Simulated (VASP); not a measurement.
# CdSe (Cadmoselite): structure and properties in VASP, part 2 of 7

How well does LDA reproduce what experiment finds for CdSe (Cadmoselite)? The cell is relaxed first, and properties follow on it. The start is a cell from a database of measured crystal structures.

VASP 6.6.1, plane waves and PAW; the level of theory is named at each step.

So far, gap on the k-mesh (eV): step 2 (relaxing cell and atoms (LDA)) 0.487. The relaxed cell has a = 4.252, c = 6.946 Å (conventional setting).

The database entry behind the starting cell differs from later determinations by our own check (inner coordinate of an old entry), so it need not match the best structure at ambient conditions.

## Step 3: Second relaxation

Level of this step: LDA; plane waves and PAW (Cd, Se) (VASP).

The basis stayed that of the start cell while the cell moved. A rerun from the cell reached resets it; the error of the finite cutoff stays. The mesh changes with the cell too.

INCAR reads:

```
SYSTEM = CdSe
PREC = Accurate
ENCUT = 400
EDIFF = 1E-06
NELM = 100
ISMEAR = 0
SIGMA = 0.05
LREAL = .FALSE.
ALGO = Normal
GGA = CA
NBANDS = 24
LORBIT = 11
LWAVE = .FALSE.
LCHARG = .FALSE.
KPAR = 4
IBRION = 2
NSW = 60
ISIF = 3
EDIFFG = -0.01
```

POSCAR reads:

```
CdSe
1.0
    4.2515290849      0.0000000000      0.0000000000
   -2.1257645424      3.6819321925      0.0000000000
    0.0000000000      0.0000000000      6.9461728814
Cd Se
2 2
Direct
    0.3333333333      0.6666666667      0.0048231434
    0.6666666667      0.3333333333      0.5048231434
    0.3333333333      0.6666666667      0.3801768566
    0.6666666667      0.3333333333      0.8801768566
```

KPOINTS reads:

```
Automatic mesh
0
Gamma
6 6 4
0 0 0
```

Potentials, in the order of the species: Cd and Se (LDA family, release 64).

Started as:

```
mpirun -np 4 vasp_std
```

What it wrote:

```text
[... set-up lines as in an earlier step ...]
 entering main loop
       N       E                     dE             d eps       ncg     rms          rms(c)
DAV:   1     0.209447770737E+03    0.20945E+03   -0.15052E+04  1016   0.111E+03
DAV:   2    -0.440644951487E+01   -0.21385E+03   -0.20839E+03  1184   0.308E+02
DAV:   3    -0.141894459436E+02   -0.97830E+01   -0.97561E+01  1200   0.675E+01
DAV:   4    -0.142554990260E+02   -0.66053E-01   -0.66043E-01  1136   0.533E+00
DAV:   5    -0.142559943065E+02   -0.49528E-03   -0.49525E-03  1216   0.411E-01    0.955E+00
DAV:   6    -0.135647641333E+02    0.69123E+00   -0.13958E+00  1328   0.124E+01    0.733E+00
DAV:   7    -0.135181649746E+02    0.46599E-01   -0.53059E-01  1152   0.398E+00    0.249E+00
DAV:   8    -0.135094582526E+02    0.87067E-02   -0.70795E-02  1104   0.280E+00    0.371E-01
DAV:   9    -0.135088082674E+02    0.64999E-03   -0.84951E-03  1144   0.115E+00    0.108E-01
DAV:  10    -0.135087031667E+02    0.10510E-03   -0.66570E-04  1256   0.317E-01    0.464E-02
DAV:  11    -0.135087164767E+02   -0.13310E-04   -0.74545E-05  1096   0.621E-02    0.119E-02
DAV:  12    -0.135087149752E+02    0.15014E-05   -0.26500E-05  1208   0.603E-02    0.861E-03
DAV:  13    -0.135087143806E+02    0.59466E-06   -0.42004E-06  1112   0.255E-02
   1 F= -.13508714E+02 E0= -.13508714E+02  d E =-.135087E+02
 curvature:   0.00 expect dE= 0.000E+00 dE for cont linesearch  0.000E+00
 trial: gam= 0.00000 g(F)=  0.322E-06 g(S)=  0.517E-04 ort = 0.000E+00 (trialstep = 0.100E+01)
 search vector abs. value=  0.521E-04
 bond charge predicted
       N       E                     dE             d eps       ncg     rms          rms(c)
DAV:   1    -0.135093643430E+02   -0.64937E-03   -0.13616E-02  1096   0.121E+00    0.187E-01
DAV:   2    -0.135087904724E+02    0.57387E-03   -0.16027E-03  1088   0.499E-01    0.638E-02
DAV:   3    -0.135087371529E+02    0.53319E-04   -0.14485E-04  1136   0.982E-02    0.566E-02
DAV:   4    -0.135087273444E+02    0.98085E-05   -0.13313E-05  1104   0.247E-02    0.828E-03
DAV:   5    -0.135087261898E+02    0.11546E-05   -0.46707E-06   904   0.260E-02    0.360E-03
DAV:   6    -0.135087262017E+02   -0.11862E-07   -0.49540E-07   504   0.619E-03
   2 F= -.13508726E+02 E0= -.13508726E+02  d E =-.118211E-04
 trial-energy change:   -0.000012  1 .order   -0.000015   -0.000052    0.000022
 step:   0.6999(harm=  0.6999)  dis= 0.00004  next Energy=   -13.508733 (dE=-0.182E-04)
 reached required accuracy - stopping structural energy minimisation
```

Run time: 6.6 s. Hardware: 4 MPI ranks of Intel Xeon 6975P-C (Granite Rapids), shared host; peak memory 0.7 GiB.

OUTCAR, selected parts (step 3):

```text
  LATTYP: Found a hexagonal cell.
 ALAT       =     4.2515290849
 C/A-ratio  =     1.6338058009

 Found     21 irreducible k-points:

   k-points           NKPTS =     21   k-points in BZ     NKDIM =     21   number of bands    NBANDS=     24

   ENCUT  =  400.0 eV  29.40 Ry    5.42 a.u.   6.93  6.93 11.33*2*pi/ulx,y,z

   NELECT =      36.0000    total number of electrons

 E-fermi :   1.3553

 k-point     1 :       0.0000    0.0000    0.0000
  band No.  band energies     occupation
    ...
     14       0.2869      2.00000
     15       0.2869      2.00000
     16       1.0542      2.00000
     17       1.1185      2.00000
     18       1.1185      2.00000
     19       1.6086      0.00000
     20       3.1643      0.00000
     21       6.8321      0.00000
     22       6.8321      0.00000
     23       7.1090      0.00000
    ...

 k-point     2 :       0.1667    0.0000    0.0000
  band No.  band energies     occupation
    ...
     14      -0.8421      2.00000
     15      -0.3934      2.00000
     16      -0.0620      2.00000
     17       0.8275      2.00000
     18       0.9073      2.00000
     19       3.0123      0.00000
     20       4.1717      0.00000
     21       6.1821      0.00000
     22       7.2132      0.00000
     23       7.2161      0.00000
    ...

  Total        0.0155086      0.0155086      0.0177914      0.0000000     -0.0000000      0.0000000
  in kB        0.2288255      0.2288255      0.2625081      0.0000000     -0.0000000      0.0000000
  external PRESSURE =       0.2400531 kB  Pullay stress =       0.0000000 kB

  energy-cutoff  :      400.00
  volume of cell :      108.59
      direct lattice vectors                 reciprocal lattice vectors
     4.249810073 -0.000000000  0.000000000     0.235304633  0.135853193  0.000000000
    -2.124905036  3.680443484  0.000000000     0.000000000  0.271706387 -0.000000000
    -0.000000000  0.000000000  6.942387107    -0.000000000 -0.000000000  0.144042674

 POSITION                                       TOTAL-FORCE (eV/Angst)
 -----------------------------------------------------------------------------------
     -0.00000      2.45363      0.03355         0.000000     -0.000000     -0.000358
      2.12491      1.22681      3.50474         0.000000     -0.000000     -0.000358
     -0.00000      2.45363      2.63927        -0.000000      0.000000      0.000358
      2.12491      1.22681      6.11047        -0.000000      0.000000      0.000358
 -----------------------------------------------------------------------------------
    total drift:                                0.000000      0.000000      0.000198

  FREE ENERGIE OF THE ION-ELECTRON SYSTEM (eV)
  ---------------------------------------------------
  free  energy   TOTEN  =       -13.5087262017 eV

  energy  without entropy=      -13.5087262017  energy(sigma->0) =      -13.50872620

 total charge
# of ion       s       p       d       tot
------------------------------------------
    1        0.463   0.340   9.541  10.344
    2        0.463   0.340   9.541  10.344
    3        1.448   2.397   0.025   3.870
    4        1.448   2.397   0.025   3.870
--------------------------------------------------
tot          3.823   5.473  19.133  28.429

[... 4 parts as in an earlier step ...]

[... 7 further parts left out ...]
```

Little changed from the start: no atom moved by 0.005 Å and no cell edge by 0.1 %.

Numbers from this step:

| Property | Result |
| --- | --- |
| irreducible k-points | 21 |
| Fermi energy | 1.355 eV |
| pressure | 0.02401 GPa |
| SCF cycles over all ionic steps | 19 |
| gap on the k-mesh | 0.4901 eV |
| least direct gap on the k-mesh | 0.4901 eV |

It ends with forces under 0.001 eV/Å and a pressure of 0.02 GPa. The volume moved by only 0.14 %, so the volume is settled.

## Step 4: Density, ELF and potential (LDA)

The relaxed cell gets a fresh self-consistent run, on a basis set for its own volume, to fix the density and to check the remaining stress.

INCAR, as its differences from that of step 3:

```diff
@@ -13,7 +13,5 @@
 LWAVE = .FALSE.
-LCHARG = .FALSE.
-KPAR = 4
-IBRION = 2
-NSW = 60
-ISIF = 3
-EDIFFG = -0.01
+LCHARG = .TRUE.
+ISIF = 2
+LELF = .TRUE.
+LVHAR = .TRUE.
```

POSCAR reads:

```
CdSe
1.0
    4.2498100725      0.0000000000      0.0000000000
   -2.1249050362      3.6804434841      0.0000000000
    0.0000000000      0.0000000000      6.9423871067
Cd Se
2 2
Direct
    0.3333333333      0.6666666667      0.0048321172
    0.6666666667      0.3333333333      0.5048321172
    0.3333333333      0.6666666667      0.3801678828
    0.6666666667      0.3333333333      0.8801678828
```

KPOINTS is that of step 3.

Started as:

```
mpirun -np 4 vasp_std
```

What it wrote:

```text
[banner, memory and clock lines left out]
running    4 mpi-ranks, on    1 nodes
 distrk:  each k-point on    4 cores,    1 groups
 distr:  one band on    1 cores,    4 groups

 POSCAR found type information on POSCAR CdSe
 POSCAR found :  2 types and       4 ions
 LDA part: xc-table for (Slater(with rela. corr.)+CA(PZ))
 , standard interpolation
 POSCAR, INCAR and KPOINTS ok, starting setup
 FFT: planning ... GRIDC
 FFT: planning ... GRID_SOFT
 FFT: planning ... GRID
 WAVECAR not read
 entering main loop
       N       E                     dE             d eps       ncg     rms          rms(c)
DAV:   1     0.209196527388E+03    0.20920E+03   -0.14932E+04  1008   0.110E+03
DAV:   2    -0.419127781222E+01   -0.21339E+03   -0.20778E+03  1168   0.306E+02
DAV:   3    -0.141875476723E+02   -0.99963E+01   -0.99702E+01  1248   0.682E+01
DAV:   4    -0.142551001264E+02   -0.67552E-01   -0.67547E-01  1096   0.536E+00
DAV:   5    -0.142556394598E+02   -0.53933E-03   -0.53924E-03  1256   0.423E-01    0.958E+00
DAV:   6    -0.135644011156E+02    0.69124E+00   -0.13950E+00  1312   0.124E+01    0.734E+00
DAV:   7    -0.135179707921E+02    0.46430E-01   -0.53464E-01  1152   0.399E+00    0.249E+00
DAV:   8    -0.135091529191E+02    0.88179E-02   -0.71742E-02  1096   0.282E+00    0.373E-01
DAV:   9    -0.135085026466E+02    0.65027E-03   -0.86431E-03  1144   0.116E+00    0.110E-01
DAV:  10    -0.135083933656E+02    0.10928E-03   -0.66700E-04  1264   0.317E-01    0.459E-02
DAV:  11    -0.135084071465E+02   -0.13781E-04   -0.77640E-05  1088   0.640E-02    0.120E-02
DAV:  12    -0.135084055851E+02    0.15614E-05   -0.27905E-05  1224   0.619E-02    0.879E-03
DAV:  13    -0.135084049526E+02    0.63256E-06   -0.42227E-06  1088   0.255E-02
   1 F= -.13508405E+02 E0= -.13508405E+02  d E =-.728908E-13
```

Wall time 5 s (4 MPI ranks); peak memory 0.51 GiB.

Parts of OUTCAR (step 4):

```text
  LATTYP: Found a hexagonal cell.
 ALAT       =     4.2498100725
 C/A-ratio  =     1.6335758512

 Found     21 irreducible k-points:

   ENCUT  =  400.0 eV  29.40 Ry    5.42 a.u.   6.93  6.93 11.32*2*pi/ulx,y,z

   NELECT =      36.0000    total number of electrons

 E-fermi :   1.3552

 k-point     1 :       0.0000    0.0000    0.0000
  band No.  band energies     occupation
    ...
     14       0.2868      2.00000
     15       0.2868      2.00000
     16       1.0542      2.00000
     17       1.1184      2.00000
     18       1.1184      2.00000
     19       1.6085      0.00000
     20       3.1642      0.00000
     21       6.8320      0.00000
     22       6.8320      0.00000
     23       7.1090      0.00000
    ...

 k-point     2 :       0.1667   -0.0000    0.0000
  band No.  band energies     occupation
    ...
     14      -0.8421      2.00000
     15      -0.3934      2.00000
     16      -0.0621      2.00000
     17       0.8274      2.00000
     18       0.9073      2.00000
     19       3.0122      0.00000
     20       4.1717      0.00000
     21       6.1821      0.00000
     22       7.2132      0.00000
     23       7.2161      0.00000
    ...

  Total        0.0170239      0.0170239      0.0191408      0.0000000     -0.0000000      0.0000000
  in kB        0.2511834      0.2511834      0.2824175      0.0000000     -0.0000000      0.0000000
  external PRESSURE =       0.2615948 kB  Pullay stress =       0.0000000 kB

  energy-cutoff  :      400.00
  volume of cell :      108.59
      direct lattice vectors                 reciprocal lattice vectors
     4.249810072  0.000000000  0.000000000     0.235304633  0.135853193  0.000000000
    -2.124905036  3.680443484  0.000000000     0.000000000  0.271706387  0.000000000
     0.000000000  0.000000000  6.942387107     0.000000000  0.000000000  0.144042674

 POSITION                                       TOTAL-FORCE (eV/Angst)
 -----------------------------------------------------------------------------------
     -0.00000      2.45363      0.03355        -0.000000      0.000000     -0.000352
      2.12491      1.22681      3.50474         0.000000     -0.000000     -0.000352
     -0.00000      2.45363      2.63927         0.000000     -0.000000      0.000352
      2.12491      1.22681      6.11047        -0.000000     -0.000000      0.000352
 -----------------------------------------------------------------------------------
    total drift:                                0.000000      0.000000      0.000236

  FREE ENERGIE OF THE ION-ELECTRON SYSTEM (eV)
  ---------------------------------------------------
  free  energy   TOTEN  =       -13.5084049526 eV

  energy  without entropy=      -13.5084049526  energy(sigma->0) =      -13.50840495

 total charge
# of ion       s       p       d       tot
------------------------------------------
    1        0.463   0.340   9.541  10.344
    2        0.463   0.340   9.541  10.344
    3        1.448   2.397   0.025   3.870
    4        1.448   2.397   0.025   3.870
--------------------------------------------------
tot          3.823   5.473  19.133  28.428

[... 5 parts as in an earlier step ...]

[... 6 further parts left out ...]
```

This step gave:

```
SCF cycles : 13
pressure   : 0.02616 GPa
```

Valence electrons inside each PAW sphere by angular momentum. Sphere charges, by row:

```tsv
atom	s (e)	p (e)	d (e)	tot (e)
Cd1	0.463	0.34	9.541	10.34
Cd2	0.463	0.34	9.541	10.34
Se3	1.448	2.397	0.025	3.87
Se4	1.448	2.397	0.025	3.87
```

Valence density in the ac plane at fractional y = 0.333, with atoms of Cd and Se within 0.2 Å of it. It is the smooth field of the valence electrons, not physical close to the nuclei.

Values in e/Å³, 22 rows by 14 columns, each cell a mean:
```
 0.2  0.2  0.2  0.2  0.2  0.3  0.4  0.7  0.8  0.8  0.8  0.8  0.5  0.3
 0.2  0.1  0.1  0.1  0.2  0.3  0.6  0.8  0.5  0.1  0.4  0.8  0.7  0.4
 0.2  0.1  0.1  0.1  0.1  0.3  0.6  0.8  0.3 -0.4  0.1  0.8  0.7  0.4
 0.1  0.1  0.1  0.1  0.1  0.2  0.5  0.8  0.7  0.4  0.6  0.8  0.6  0.3
 0.1  0.0  0.0  0.0  0.1  0.2  0.3  0.6  0.8  0.9  0.8  0.7  0.4  0.2
 0.1  0.0  0.0  0.0  0.0  0.1  0.2  0.3  0.5  0.6  0.5  0.4  0.2  0.1
 0.0  0.0  0.0  0.0  0.0  0.1  0.1  0.2  0.3  0.4  0.4  0.3  0.2  0.1
 0.0  0.0  0.0  0.0  0.0  0.1  0.1  0.3  0.5  0.7  0.6  0.4  0.2  0.1
 0.1  0.0  0.0  0.0  0.1  0.1  0.3  0.8  1.8  2.6  2.1  1.1  0.4  0.2
 0.1  0.1  0.1  0.1  0.1  0.2  0.5  1.9  4.3  6.2  5.1  2.5  0.7  0.2
 0.2  0.1  0.1  0.1  0.1  0.2  0.6  2.7  6.1  8.8  7.2  3.6  1.0  0.3
 0.2  0.2  0.2  0.2  0.2  0.3  0.5  2.2  4.8  7.0  5.7  2.9  0.8  0.3
 0.2  0.2  0.2  0.2  0.2  0.2  0.3  0.9  2.1  2.9  2.4  1.2  0.4  0.2
 0.2  0.2  0.2  0.2  0.2  0.2  0.2  0.3  0.6  0.8  0.7  0.4  0.2  0.2
 0.2  0.2  0.2  0.2  0.2  0.1  0.1  0.1  0.2  0.2  0.2  0.1  0.1  0.1
 0.1  0.1  0.1  0.1  0.1  0.1  0.1  0.1  0.1  0.1  0.1  0.1  0.1  0.1
 0.1  0.1  0.1  0.1  0.1  0.1  0.0  0.0  0.0  0.0  0.0  0.0  0.0  0.0
 0.1  0.1  0.1  0.1  0.1  0.0  0.0  0.0  0.0  0.0  0.0  0.0  0.0  0.0
 0.1  0.1  0.1  0.1  0.1  0.0  0.0  0.0  0.0  0.0  0.0  0.0  0.0  0.0
 0.1  0.1  0.1  0.1  0.1  0.1  0.1  0.1  0.1  0.1  0.1  0.1  0.1  0.1
 0.1  0.1  0.2  0.2  0.1  0.1  0.1  0.2  0.2  0.3  0.3  0.2  0.2  0.1
 0.2  0.2  0.2  0.2  0.2  0.2  0.2  0.4  0.5  0.6  0.6  0.4  0.3  0.2
```
Columns run along a (4.2 Å), rows up along c (6.9 Å). Atoms in or near the plane, at fractional coordinates: Cd at (0.67, 0.50), Se at (0.67, 0.88).

Electrostatic potential energy in the ac plane at fractional y = 0.333, with atoms of Cd and Se within 0.2 Å of it. With pseudopotentials it is smooth inside the atoms' cores, unlike the true potential.

Values in eV, 22 rows by 14 columns, each cell a mean:
```
  1   0  -1   0   1   1  -3 -21 -40 -47 -44 -28  -6   0
  2   1   1   1   2   0  -7 -38 -47 -43 -46 -43 -15  -1
  2   3   3   3   2   0 -10 -42 -46 -35 -43 -47 -19  -2
  3   4   4   4   3   1  -5 -33 -47 -46 -47 -39 -12   0
  4   4   4   4   4   3  -1 -13 -31 -39 -35 -18  -3   2
  4   5   5   5   4   4   2  -1  -4  -7  -5  -2   1   3
  4   5   5   5   4   4   3   0  -1  -3  -2   0   2   3
  4   4   5   4   4   3   1  -3  -6  -8  -7  -4   0   2
  3   4   4   4   3   1  -3  -9 -12 -13 -13 -10  -5   0
  2   4   4   4   3   0  -6 -12 -14 -15 -15 -13  -8  -2
  2   3   3   3   2  -1  -8 -13 -15 -15 -15 -14 -10  -3
  1   2   2   2   2  -1  -7 -13 -15 -15 -15 -14  -9  -2
  1   1   1   1   1   0  -3 -10 -13 -14 -13 -11  -5   0
  2   1   0   1   2   2   0  -4  -7  -9  -8  -5  -1   1
  3   2   1   1   2   3   3   1   0  -1  -1   1   2   3
  4   3   3   3   3   4   4   3   3   3   3   3   4   4
  4   4   4   4   4   4   4   4   4   4   4   4   4   4
  4   4   4   4   4   4   4   5   5   5   5   5   5   4
  4   3   3   3   3   4   4   4   4   4   4   4   4   4
  3   2   1   1   2   3   4   4   4   3   4   4   4   3
  2   0   0   0   1   2   3   2   0   0   0   1   3   3
  1   0  -1  -1   1   1   1  -3  -9 -15 -12  -4   0   2
```
Columns run along a (4.2 Å; values clipped at the 3rd and 97th percentile), rows up along c (6.9 Å). Atoms in or near the plane, at fractional coordinates: Cd at (0.67, 0.50), Se at (0.67, 0.88).

ELF in the ac plane at fractional y = 0.333, with atoms of Cd and Se within 0.2 Å of it. It is the smooth field of the valence electrons, not physical close to the nuclei.

Ten even steps from '0' (0.00) to '9' (0.85), each cell a mean:
```
32222589999997
42123799867998
42113799756998
41113799988998
31012689999997
20001368999864
10000234444432
00000122222221
11111123212222
22222222000232
34543221000122
46764222000122
57876322212222
67876422333223
67776422222223
45665311111112
24443210000001
11221000000000
11111000111000
11221123444321
22222246787753
22222369999974
```
Columns run along a (4.2 Å), rows up along c (6.9 Å). Atoms in or near the plane, at fractional coordinates: Cd at (0.67, 0.50), Se at (0.67, 0.88).

In this run the pressure is 0.03 GPa, small enough to go on.

[end of part 2 of 7]

[Lines on the potential files, build, host, timing and source positions are cut from VASP's logs without a mark.]

[Logs are printed without paths, hosts, clocks, repeated set-up lines and the standing remarks that a program may print on its own settings, such as how far it seeks lower states.]

[Hosts, paths, dates, database ids (printed as entryN), source tags and the programs' standing remarks are cut or masked in the printed files.]

[A measured line is paired with the nearest computed mode of its activity, which favours agreement.]

[In band tables of VASP the shares of atoms and orbitals are scaled to a sum of 1 inside the atoms' spheres.]
